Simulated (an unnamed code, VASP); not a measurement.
# Cu2O: VASP beside the unnamed code

Aim: how closely do two programs agree when they are given the same cell, functional and k mesh? The structure shown is the end of the unnamed-code relaxation below.

Calculated with the unnamed code; plane waves, with VASP 6.6.1 beside it; PBEsol.

### 1. Starting point

Symmetry: P4_2/nnm, No. 134, tetragonal system. Conventional cell: a = 4.262 Å, b = 4.262 Å, c = 4.138 Å, α = 90.00°, β = 90.00°, γ = 90.00°. Nearest to Cu lie 2 O at 1.83 Å. Nearest to O lie 4 Cu at 1.83 Å. Farther neighbours and most contacts between anions are not listed.

### 2. The unnamed code: relaxation, PBEsol

The unnamed code runs on its PAW soft_1 files.

This run makes the geometry at which the two programs are then compared.

input.yaml reads:

```yaml
crystal:
  lattice:
    - [4.243303965, 0.0, 0.0]
    - [0.0, 4.243303965, 0.0]
    - [0.0, 0.0, 4.13774914]
  atoms:
    - { symbol: Cu, position: [0.25, 0.25, 0.25] }
    - { symbol: Cu, position: [0.25, 0.75, 0.75] }
    - { symbol: Cu, position: [0.75, 0.75, 0.25] }
    - { symbol: Cu, position: [0.75, 0.25, 0.75] }
    - { symbol: O, position: [0.0, 0.0, 0.0] }
    - { symbol: O, position: [0.5, 0.5, 0.5] }
kpoints:
  mp_grid: { grid: [7, 7, 7] }
scf:
  occupations: { method: fermi_dirac, width: 0.02 }
hamiltonian:
  xc: pbesol
  pseudopotentials: { kind: paw, paw: { folder: soft_1 }, xc_functional: pbe }
basis:
  ecutwfc: 600
output:
  forces: true
  stress: true
  write_density: true
  write_potential: true
  elf: true
  volumetric_format: npy
relax:
  f_tol: 0.005
  max_steps: 70
  cell: { stress_tol: 0.02, p_target: 0, fix: [c, alpha, beta, gamma] }
```

Launch:

```
$ dft run input.yaml --threads 4 --pin off --max-ram 10240MiB --backend cpu --events-out ev --progress --plain --runs-dir out
```

Numbers of over 12 decimals in the logs are rounded to 6 here.

The log of the run:

```text
Engine: dft, aarch64-unknown-linux-gnu
Pseudopotentials: kind: paw
Pseudopotential: Cu, paw, valence charge 19, recommended cutoff 420 eV (normal), soft_1/Cu.paw
Pseudopotential: O, paw, valence charge 6, recommended cutoff 420 eV (normal), soft_1/O.paw
Functional definition: PBEsol
  exchange = pbesol_x
  correlation = pbesol_c
Crystal: 6 atoms, lattice volume = 74.503 Å³
Basis set: ecut = 600 eV, 2485 PW (Γ), exchange–correlation on 72×72×72 points (8 copies of the dense FFT grid, shifted against one another)
Bands: 53, of which v1, the nominal top of the filled ones, is band 44 counted from 1 (43 counted from 0)
Symmetry: 16 space group operations
Space group: P42/nnm (ITA 134), of the structure as read, at distance tolerance 4.2e-5 Å
k-points: 40 of 343
Non-local potential: Cu, projectors of the file, l = 0: 3, l = 1: 2, l = 2: 3, l = 3: 1
Non-local potential: O, projectors of the file, l = 0: 2, l = 1: 2, l = 2: 1
PAW form: soft (Blöchl's): semilocal exchange-correlation on the pseudo side does not see the compensation charge
PAW frozen core: Cu, regenerated for the run's functional, and the local potential with it (the file was generated under x = pbe(κ = 0.804, μ = 0.219515), c = pbe(β = 0.066725))
PAW frozen core: O, regenerated for the run's functional, and the local potential with it (the file was generated under x = pbe(κ = 0.804, μ = 0.219515), c = pbe(β = 0.066725))
PAW one-centre angular grid: Cu, 590 points (default); XC on 64 Gauss nodes
PAW one-centre angular grid: O, 110 points (default); XC on 64 Gauss nodes
Initial density: superposition of atomic densities (chi_scale 0.1, normalization cell, long waves kept (reshape's long-wave potential 0.00 eV rms))
Initial wavefunctions: pseudopotential atomic-orbital guess
Functional: x = pbesol(κ = 0.804, μ = 0.123457), c = pbesol(β = 0.046)
SCF iter   1: F=—  HF=-27474.296605 eV  |F-HF|=—  |Δ(HF+E_count)|=         —  Δρ=8.72e-2  dr2=2.96e0  ethr=3.10e-3  ⟨swp⟩=5.1  Hψ=6858  notcnv=0
preconditioner: auto → Resta (q_TF=auto, 2.805 Å⁻¹)  ε∞=11.4  [insulator: Δε(μ)=0.250 eV  Ē_g=9.985 eV  σ=0.020 eV  W_gap=1.00  n_scr=26 (ndim 8)  ℏωp=32.2 eV  f_vac=0.000  D(μ)=0.00/eV (n_scr^D=0)  ε∞_Penn≈11.4]
SCF iter   2: F=—  HF=-27474.013641 eV  |F-HF|=—  |Δ(HF+E_count)|=   2.83e-1  Δρ=3.17e-2  dr2=4.14e-1  ethr=3.10e-3  ⟨swp⟩=2.0  Hψ=3345  notcnv=0  defer=124
SCF iter   3: F=—  HF=-27474.032149 eV  |F-HF|=—  |Δ(HF+E_count)|=   1.85e-2  Δρ=2.27e-2  dr2=2.32e-1  ethr=4.71e-4  ⟨swp⟩=2.2  Hψ=3251  notcnv=0  defer=124
SCF iter   4: F=—  HF=-27473.985380 eV  |F-HF|=—  |Δ(HF+E_count)|=   4.68e-2  Δρ=3.16e-3  dr2=4.17e-3  ethr=2.64e-4  ⟨swp⟩=2.9  Hψ=3425  notcnv=0  defer=131
SCF iter   5: F=—  HF=-27473.989094 eV  |F-HF|=—  |Δ(HF+E_count)|=   3.71e-3  Δρ=1.33e-3  dr2=1.47e-3  ethr=4.74e-6  ⟨swp⟩=2.0  Hψ=3818  notcnv=0  defer=131
SCF iter   6: F=—  HF=-27473.989455 eV  |F-HF|=—  |Δ(HF+E_count)|=   3.61e-4  Δρ=6.63e-4  dr2=2.31e-4  ethr=1.67e-6  ⟨swp⟩=2.0  Hψ=3252  notcnv=0  defer=131
SCF iter   7: F=—  HF=-27473.989519 eV  |F-HF|=—  |Δ(HF+E_count)|=   6.34e-5  Δρ=1.83e-4  dr2=1.86e-5  ethr=2.63e-7  ⟨swp⟩=2.0  Hψ=3109  notcnv=0  defer=131
SCF iter   8: F=—  HF=-27473.989529 eV  |F-HF|=—  |Δ(HF+E_count)|=   1.01e-5  Δρ=5.64e-5  dr2=1.36e-6  ethr=2.12e-8  ⟨swp⟩=2.0  Hψ=3048  notcnv=0  defer=131
SCF iter   9: F=-27473.989561 eV  HF=-27473.989561 eV  |F-HF|=5.81e-9  |Δ(HF+E_count)|=   3.21e-5  Δρ=8.24e-6  dr2=3.09e-8  ethr=1.14e-10  ⟨swp⟩=6.0  Hψ=14149  notcnv=0
SCF 1 converged in 9 iterations: F = -27473.989561 eV  dr2 = 3.09e-8
  greatest PAW one-centre occupation: 1.000 electrons in one spin orbital (limit 2), on the Cu atom at site 3 (counted from 0), in its partial waves of l = 0
relax step   1: F+E_penalty+E_count = -27473.98956081 eV  Δ(F+E_penalty+E_count) = +0.000e0 eV  max|allowed force component| = 3.469e-18 eV/Å  Δτ_max = 0.0000 Å  P = +1.337 GPa  Ω = 74.503 Å³  fix = [c, alpha, beta, gamma]  reactions: c +1.606 GPa  (9 SCF iters, dr2 threshold 1.00e-7 eV, accepted)
[...]
relax step   3: F+E_penalty+E_count = -27473.99190783 eV  Δ(F+E_penalty+E_count) = -7.302e-4 eV  max|allowed force component| = 3.366e-29 eV/Å  Δτ_max = 0.0000 Å  P = +0.178 GPa  Ω = 75.145 Å³  energy of the carried Pulay correction = -6.609e-5 eV  fix = [c, alpha, beta, gamma]  reactions: c +0.513 GPa  (6 SCF iters, dr2 threshold 6.00e-7 eV, accepted)
[...]
relax step   4: F+E_penalty+E_count = -27473.99197338 eV  Δ(F+E_penalty+E_count) = -6.556e-5 eV  max|allowed force component| = 2.498e-29 eV/Å  Δτ_max = 0.0000 Å  P = +0.177 GPa  Ω = 75.145 Å³  fix = [c, alpha, beta, gamma]  reactions: c +0.512 GPa  stress off target by 9.29e-3 GPa on what of the cell is left free  SCF on the basis re-selected at this cell (its energy is not comparable with the rows above)  (9 SCF iters)
basis re-selected at this cell: Δ(F+E_penalty+E_count) = -6.556e-5 eV, ΔP = -0.001 GPa vs the last step (what re-selecting the basis moved, of the pressure what is left beyond the Pulay correction that the steps carried, after the strain that the cell walked since its last selection, with what the two solves' SCF thresholds leave and, on support functions, any second-order correction that the steps lacked; it is no m [...]
SCF converged after 9 iterations
Free energy (F): -27473.991973 eV
Harris-Foulkes:  -27473.991973 eV  (|F-HF|=1.46e-11)
Internal energy: -27473.991973 eV  (E = F + TS)
E sigma→0 (E₀):  -27473.991973 eV
Entropy (-TS):   -0.000000 eV (-0.000 meV/atom)
Fermi energy:    11.355250 eV
--- Per-component energies (eV) ---
  E_band       = -1830.008778
  E_kinetic    = 1375.923401
  E_local      = -21355.319756  (includes V_loc(G=0)·N_el)
  E_nonlocal   = 3698.577704
  E_hartree    = 9025.349381
  E_xc         = -408.909518
  E_vxc        = -528.073112  (∫ρ·V_xc dr)
  E_paw        = -7443.322061  (= ΣΔE_a)
  E_vpaw       = -3071.817534  (= ΣTr[D̂ρ^β])
  E_aug_tail   = 0.001756  (compensation charges beyond the density's cutoff)
  E_ewald      = -12367.188267
  E_core_change = 0.895386  (= ΣΔE_core)
  E_smearing   = -0.000000  (= −TS)
  E_closure    = -0.000000  (closes the sum)
  Σ components = -27473.991973   (vs F -27473.991973, Δ=0.00e0)
--- Forces (eV/Å), atoms counted from 1 ---
  atom   1  Cu    -0.00000000     0.00000000     0.00000000
  atom   2  Cu     0.00000000     0.00000000     0.00000000
  atom   3  Cu     0.00000000     0.00000000    -0.00000000
  atom   4  Cu     0.00000000     0.00000000     0.00000000
  atom   5  O      0.00000000     0.00000000     0.00000000
  atom   6  O      0.00000000     0.00000000     0.00000000
  max |Σ_I F_I| component: 6.78e-29 eV/Å
--- Stress (GPa, compression-positive) ---
        0.009295       0.000000       0.000000
        0.000000       0.009295       0.000000
        0.000000       0.000000       0.511897
  P = ⅓ Tr σ = 0.1768 GPa (1.768 kbar)
--- Band table (eV; the first three rows and the last of 40) ---
  k-point 0: bands = [... 40 lower, 9.4518, 11.0239, 11.0239, 11.0967, 11.6084, 11.9675, 12.2425, 18.9435, ... 5 higher]
  k-point 1: bands = [... 40 lower, 9.4030, 10.3332, 10.9710, 10.9710, 11.7879, 12.3344, 13.0568, 18.8370, ... 5 higher]
  k-point 2: bands = [... 40 lower, 9.4936, 9.4936, 10.8217, 10.8217, 12.2924, 13.2410, 13.8062, 17.6647, ... 5 higher]
  k-point 39: bands = [... 40 lower, 10.0442, 10.2701, 10.4048, 10.4093, 13.3862, 13.4757, 13.6133, 15.6162, ... 5 higher]
--- Relaxed structure (3 steps of the walk, 3 accepted, 1 SCFs on fresh bases) ---
  F+E_penalty+E_count = -27473.99197338 eV   max|allowed force component| = 2.498e-29 eV/Å   (the final SCF, on the basis selected at the relaxed cell)
  cell:  # Å, volume = 75.1451 Å³
    - [4.261556, 0, 0.0]
    - [0, 4.261556, 0.0]
    - [0.0, 0.0, 4.13774914]
  atoms:
    - { symbol: Cu, position: [0.25, 0.25, 0.250000] }
    - { symbol: Cu, position: [0.25, 0.75, 0.750000] }
    - { symbol: Cu, position: [0.75, 0.75, 0.250000] }
    - { symbol: Cu, position: [0.75, 0.25, 0.750000] }
    - { symbol: O, position: [0, 0, 0] }
    - { symbol: O, position: [0.5, 0.5, 0.500000] }
```

Together with a second run for the bands (not shown), it took 56 s on 4 threads of Arm Neoverse N1, shared host.

In the SCF lines HF is the Harris–Foulkes energy and dr2 the Hartree energy of the density residual, in eV; the loop may stop once dr2 is under the threshold and the program's other checks hold. Hψ counts applications of the Hamiltonian.

### 3. VASP: single point, PBEsol, pair 1

The same cell, functional, mesh and smearing now go to VASP, with its own data sets.

Lines of VASP's logs that name or quote its potential files are left out.

INCAR reads:

```
SYSTEM = Cu2O
PREC = Accurate
ENCUT = 600
EDIFF = 1E-06
NELM = 120
ISMEAR = -1
SIGMA = 0.02
LREAL = .FALSE.
ALGO = Normal
GGA = PS
NBANDS = 34
LASPH = .TRUE.
LORBIT = 11
LWAVE = .FALSE.
LCHARG = .FALSE.
ISIF = 2
GGA_COMPAT = .FALSE.
EFERMI = MIDGAP
KPAR = 2
```

POSCAR reads:

```
Cu2O
1.0
    4.2615555791      0.0000000000      0.0000000000
    0.0000000000      4.2615555791      0.0000000000
    0.0000000000      0.0000000000      4.1377491400
Cu O
4 2
Direct
    0.2500000000      0.2500000000      0.2500000000
    0.2500000000      0.7500000000      0.7500000000
    0.7500000000      0.7500000000      0.2500000000
    0.7500000000      0.2500000000      0.7500000000
    0.0000000000      0.0000000000      0.0000000000
    0.5000000000      0.5000000000      0.5000000000
```

KPOINTS reads:

```
Automatic mesh
0
Gamma
7 7 7
0 0 0
```

The projector-augmented-wave data sets are Cu and O (PBE family, release 64).

Launch:

```
$ mpirun -np 2 vasp_std
```

The log of the run:

```text
[banner, memory and clock lines left out]
running    2 mpi-ranks, on    1 nodes
 distrk:  each k-point on    1 cores,    2 groups
 distr:  one band on    1 cores,    1 groups

 POSCAR found type information on POSCAR CuO
 POSCAR found :  2 types and       6 ions
|                                                                             |
|               ----> ADVICE to this user running VASP <----                  |
|                                                                             |
|     You enforced a specific xc type in the INCAR file but a different       |
|     [... a line on the potential file left out ...]
|     I HOPE YOU KNOW WHAT YOU ARE DOING!                                     |
|                                                                             |

 LDA part: xc-table for (Slater+PW92), standard interpolation
 POSCAR, INCAR and KPOINTS ok, starting setup
 FFT: planning ... GRIDC
 FFT: planning ... GRID_SOFT
 FFT: planning ... GRID
 WAVECAR not read
 entering main loop
       N       E                     dE             d eps       ncg     rms          rms(c)
DAV:   1     0.553811973523E+03    0.55381E+03   -0.27993E+04  2728   0.292E+03
DAV:   2     0.633002302774E+02   -0.49051E+03   -0.47557E+03  2724   0.506E+02
DAV:   3    -0.296710017846E+02   -0.92971E+02   -0.89493E+02  3684   0.241E+02
DAV:   4    -0.362381565579E+02   -0.65672E+01   -0.64491E+01  4114   0.700E+01
DAV:   5    -0.363212321959E+02   -0.83076E-01   -0.82846E-01  3800   0.100E+01    0.194E+01
DAV:   6    -0.337667834314E+02    0.25544E+01   -0.69935E+01  3580   0.162E+02    0.132E+01
DAV:   7    -0.299020305729E+02    0.38648E+01   -0.16542E+01  3506   0.101E+02    0.326E+00
DAV:   8    -0.300068797741E+02   -0.10485E+00   -0.20984E+00  3670   0.962E+00    0.161E+00
DAV:   9    -0.299780771730E+02    0.28803E-01   -0.11830E-01  3932   0.467E+00    0.811E-01
DAV:  10    -0.299679412149E+02    0.10136E-01   -0.61424E-02  3868   0.459E+00    0.277E-01
DAV:  11    -0.299665823451E+02    0.13589E-02   -0.69841E-03  4270   0.111E+00    0.542E-02
DAV:  12    -0.299665660632E+02    0.16282E-04   -0.74356E-04  3408   0.280E-01    0.302E-02
DAV:  13    -0.299665646486E+02    0.14146E-05   -0.20249E-04  3712   0.215E-01    0.149E-02
DAV:  14    -0.299665612627E+02    0.33859E-05   -0.22012E-05  3586   0.103E-01    0.421E-03
DAV:  15    -0.299665610300E+02    0.23267E-06   -0.70787E-07  1576   0.167E-02
   1 F= -.29966561E+02 E0= -.29966561E+02  d E =-.851912E-08
```

OUTCAR, selected parts (step 3):

```text
ion  position               nearest neighbor table
   1  0.250  0.250  0.250-   5 1.83   6 1.83
   2  0.250  0.750  0.750-   5 1.83   6 1.83
   3  0.750  0.750  0.250-   5 1.83   6 1.83
   4  0.750  0.250  0.750-   5 1.83   6 1.83
   5  0.000  0.000  0.000-   1 1.83   2 1.83   3 1.83   4 1.83
   6  0.500  0.500  0.500-   1 1.83   2 1.83   3 1.83   4 1.83

  LATTYP: Found a simple tetragonal cell.
 ALAT       =     4.2615555791
 C/A-ratio  =     0.9709480642

 Subroutine GETGRP returns: Found 16 space group operations
 (whereof  8 operations were pure point group operations)

The static configuration has the point symmetry D_2d.
 The point group associated with its full space group is D_4h.

 Found     40 irreducible k-points:

   k-points           NKPTS =     40   k-points in BZ     NKDIM =     40   number of bands    NBANDS=     34

   dimension x,y,z NGX =    36 NGY =   36 NGZ =   36
   dimension x,y,z NGXF=    72 NGYF=   72 NGZF=   72

   ENCUT  =  600.0 eV  44.10 Ry    6.64 a.u.   8.51  8.51  8.26*2*pi/ulx,y,z

   NELECT =      56.0000    total number of electrons

 k-points in reciprocal lattice and weights: Automatic mesh
   0.00000000  0.00000000  0.00000000       0.003
   0.14285714  0.00000000  0.00000000       0.012
   0.28571429  0.00000000  0.00000000       0.012
   0.42857143  0.00000000  0.00000000       0.012
   0.14285714  0.14285714  0.00000000       0.012
   0.28571429  0.14285714  0.00000000       0.023
   0.42857143  0.14285714  0.00000000       0.023
   0.28571429  0.28571429  0.00000000       0.012
   0.42857143  0.28571429  0.00000000       0.023
[...]
0.42857143  0.28571429  0.42857143       0.047
   0.42857143  0.42857143  0.42857143       0.023

 average (electrostatic) potential at core
       1 -65.6905       2 -65.6905       3 -65.6905       4 -65.6905       5 -71.8243
       6 -71.8243

 E-fermi :   5.2402

 k-point     1 :       0.0000    0.0000    0.0000
  band No.  band energies     occupation
    ...
     24       3.2869      2.00000
     25       3.3143      2.00000
     26       4.9038      2.00000
     27       4.9038      2.00000
     28       4.9770      2.00000
     29       5.4979      0.00001
     30       5.8804      0.00000
     31       6.1556      0.00000
     32      12.8621      0.00000
     33      12.8621      0.00000
    ...

 k-point     2 :       0.1429    0.0000    0.0000
  band No.  band energies     occupation
    ...
     24       3.2692      2.00000
     25       3.2947      2.00000
     26       4.1270      2.00000
     27       4.8545      2.00000
     28       4.9198      2.00000
     29       5.6778      0.00000
     30       6.3991      0.00000
     31       6.8102      0.00000
     32      12.4748      0.00000
     33      12.7631      0.00000
    ...

 k-point     3 :       0.2857    0.0000    0.0000
  band No.  band energies     occupation
    ...
     24       3.2693      2.00000
     25       3.3568      2.00000
     26       3.3843      2.00000
     27       4.7160      2.00000
     28       4.7596      2.00000
     29       6.1806      0.00000
     30       7.2528      0.00000
     31       7.6023      0.00000
     32      11.4539      0.00000
     33      12.3426      0.00000
    ...

  Total        0.3930102      0.3930102      0.6070269      0.0000000      0.0000000     -0.0000000
  in kB        8.3794203      8.3794203     12.9424970      0.0000000      0.0000000     -0.0000000
  external PRESSURE =       9.9004459 kB  Pullay stress =       0.0000000 kB

  energy-cutoff  :      600.00
  volume of cell :       75.15
      direct lattice vectors                 reciprocal lattice vectors
     4.261555579  0.000000000  0.000000000     0.234656097  0.000000000  0.000000000
     0.000000000  4.261555579  0.000000000     0.000000000  0.234656097  0.000000000
     0.000000000  0.000000000  4.137749140     0.000000000  0.000000000  0.241677290

 POSITION                                       TOTAL-FORCE (eV/Angst)
 -----------------------------------------------------------------------------------
      1.06539      1.06539      1.03444        -0.000000     -0.000000     -0.000000
      1.06539      3.19617      3.10331         0.000000     -0.000000      0.000000
      3.19617      3.19617      1.03444         0.000000      0.000000      0.000000
      3.19617      1.06539      3.10331         0.000000     -0.000000     -0.000000
      0.00000      0.00000      0.00000        -0.000000      0.000000     -0.000000
      2.13078      2.13078      2.06887        -0.000000      0.000000     -0.000000
 -----------------------------------------------------------------------------------
    total drift:                                0.000000      0.000000      0.000000

  FREE ENERGIE OF THE ION-ELECTRON SYSTEM (eV)
  ---------------------------------------------------
  free  energy   TOTEN  =       -29.9665610300 eV

  energy  without entropy=      -29.9665610215  energy(sigma->0) =      -29.96656103

 total charge
# of ion       s       p       d       tot
------------------------------------------
    1        0.438   0.350   9.224  10.013
    2        0.438   0.350   9.224  10.013
    3        0.438   0.350   9.224  10.013
    4        0.438   0.350   9.224  10.013
    5        1.535   3.484   0.000   5.019
    6        1.535   3.484   0.000   5.019
--------------------------------------------------
tot          4.824   8.370  36.897  50.091

[... 3 further parts left out ...]
```

This run has no spin polarisation, so a moment on Cu, if there is one, isn't seen.

### 4. Differences

Known differences besides the potentials themselves: the data sets hold 88 valence electrons in the unnamed code (on its PAW soft_1 files) and 56 in VASP; the unnamed code makes its cores anew for this functional, VASP keeps those of its PBE data sets; the unnamed code's pressure holds a Pulay correction, VASP's none. Total energies have different zeros and are not compared.

The two programs side by side:

| quantity | unnamed code | VASP | difference |
| --- | --- | --- | --- |
| pressure (GPa) | 0.18 | 0.99 | -0.81 |
| gap on the k mesh (eV) | 0.512 | 0.521 | -0.009 |

A gap on the mesh is an upper bound, since the band edges may lie between its points.

### 5. The unnamed code: relaxation, PBEsol

This run makes the geometry at which the two programs are then compared.

The structure compared here is the end of the unnamed-code relaxation.

Edit input.yaml of step 2 so:

```diff
@@ -2,5 +2,5 @@
   lattice:
-    - [4.243303965, 0.0, 0.0]
-    - [0.0, 4.243303965, 0.0]
-    - [0.0, 0.0, 4.13774914]
+    - [4.2327484825, 0.0, 0.0]
+    - [0.0, 4.2327484825, 0.0]
+    - [0.0, 0.0, 4.17997107]
   atoms:
```

Launch:

```
$ dft run input.yaml --threads 4 --pin off --max-ram 10240MiB --backend cpu --events-out ev --progress --plain --runs-dir out
```

The log of the run:

```text
[...]
Crystal: 6 atoms, lattice volume = 74.889 Å³
Basis set: ecut = 600 eV, 2517 PW (Γ), exchange–correlation on 72×72×72 points (8 copies of the dense FFT grid, shifted against one another)
Bands: 53, of which v1, the nominal top of the filled ones, is band 44 counted from 1 (43 counted from 0)
Symmetry: 16 space group operations
[...]
k-points: 40 of 343
[...]
cell:  # Å, volume = 75.2147 Å³
    - [4.241942, 0, 0]
    - [0, 4.241942, 0]
    - [0, 0, 4.17997107]
  atoms:
    - { symbol: Cu, position: [0.25, 0.25, 0.25] }
    - { symbol: Cu, position: [0.25, 0.750000, 0.750000] }
    - { symbol: Cu, position: [0.750000, 0.750000, 0.25] }
    - { symbol: Cu, position: [0.750000, 0.25, 0.750000] }
    - { symbol: O, position: [0, 0, 0] }
    - { symbol: O, position: [0.5, 0.5, 0.5] }
[key lines of the parts left out:]
SCF converged after 9 iterations
Free energy (F): -27473.993786 eV
Fermi energy:    11.329916 eV
P = ⅓ Tr σ = 0.0863 GPa (0.863 kbar)
```

Together with a second run for the bands (not shown), it took 48 s on 4 threads of Arm Neoverse N1, shared host.

[end of part 1 of 2]

[Lines on the potential files, build, host, timing and source positions are cut from VASP's logs without a mark.]

[Logs are printed without paths, hosts, clocks, repeated set-up lines and the standing remarks that a program may print on its own settings, such as how far it seeks lower states.]

[Hosts, paths, dates, database ids (printed as entryN), source tags and the programs' standing remarks are cut or masked in the printed files.]

[VASP runs that did not converge can be left out without a line of their own.]
